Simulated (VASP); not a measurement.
# From VASP inputs to the unnamed code: SiGe (database structure)

INCAR

```
LCHARG = .TRUE.
LWAVE = .FALSE.
LREAL = .FALSE.
NSW = 0
SIGMA = 0.02
EDIFF = 1E-7
ENCUT = 520
NBANDS = 26
LASPH = .TRUE.
LELF = .TRUE.
ISMEAR = -1
IBRION = -1
ISIF = 2
NELM = 120
PREC = Accurate
GGA = PE
```

KPOINTS

```
KPOINTS created by Atomic Simulation Environment
0
Gamma
12 12 4
0 0 0
```

KPOINTS_OPT

```
special points
7
Reciprocal
0.0000000000 0.0000000000 0.0000000000 1
0.5000000000 0.0000000000 0.0000000000 1
0.3333333333 0.3333333333 0.0000000000 1
0.0000000000 0.0000000000 0.5000000000 1
0.5000000000 0.0000000000 0.5000000000 1
0.3333333333 0.3333333333 0.5000000000 1
0.0000000000 0.5000000000 0.0000000000 1
```

POSCAR

```
Si Ge
 1.0000000000000000
     3.9054157694064657   -0.0000000000285930    0.0000000000000000
    -1.9527078846784707    3.3821892686606456   -0.0000000000000000
     0.0000000000000000   -0.0000000000000000    6.4505692966906949
 Si  Ge
   2   2
Cartesian
  1.9527078847114872  1.1273964228678197  5.6411773650451744
  0.0000000000165081  2.2547928457642326  2.4158927166998274
  1.9527078847114872  1.1273964228678197  3.2283489673352332
  0.0000000000165081  2.2547928457642326  0.0030643189898865
```

VASP ran with the recommended PBE PAW datasets (36 valence electrons in the cell).

Question: Write an unnamed-code input for this cell and level of theory.

Answer: 

```yaml
crystal:
  lattice:
    - [3.9054157694, 0.0, 0.0]
    - [-1.9527078847, 3.3821892687, 0.0]
    - [0.0, 0.0, 6.4505692967]
  atoms:
    - { symbol: Si, position: [0.6666666667, 0.3333333333, 0.8745239537] }
    - { symbol: Si, position: [0.3333333333, 0.6666666667, 0.3745239537] }
    - { symbol: Ge, position: [0.6666666667, 0.3333333333, 0.5004750463] }
    - { symbol: Ge, position: [0.3333333333, 0.6666666667, 0.0004750463] }
kpoints:
  mp_grid: { grid: [12, 12, 4] }
  band_path:
    path:
      - [0.0, 0.0, 0.0]
      - [0.5, 0.0, 0.0]
      - [0.3333333333, 0.3333333333, 0.0]
      - [0.0, 0.0, 0.5]
      - [0.5, 0.0, 0.5]
      - [0.3333333333, 0.3333333333, 0.5]
      - [0.0, 0.5, 0.0]
    npoints: 1
hamiltonian:
  xc: pbe
scf:
  occupations: { method: fermi_dirac, width: 0.02 }
  n_extra_bands: 5
output:
  forces: true
  stress: true
  eigenvalues: true
  write_density: true
  write_potential: true
  elf: true
  volumetric_format: npy
```

Other inputs would serve too.

|  | VASP | unnamed code |
| --- | --- | --- |
| gap between bands v and c | 0.45 eV | 0.45 eV |
| least direct gap | 0.47 eV | 0.46 eV |
| pressure | 2.2 GPa | 2.3 GPa |

Datasets and cutoffs are each program's own. VASP's cell holds 36 valence electrons and the unnamed code's 36. The unnamed code's stress includes a Pulay correction; VASP's doesn't.

Cost: the PBE single point behind this (4 atoms in its input) needed 1.7 min of wall time on one MPI rank of Intel Xeon Platinum 8488C. Command: `mpirun -np 1 vasp_std`. The host was shared, so the time is rough.
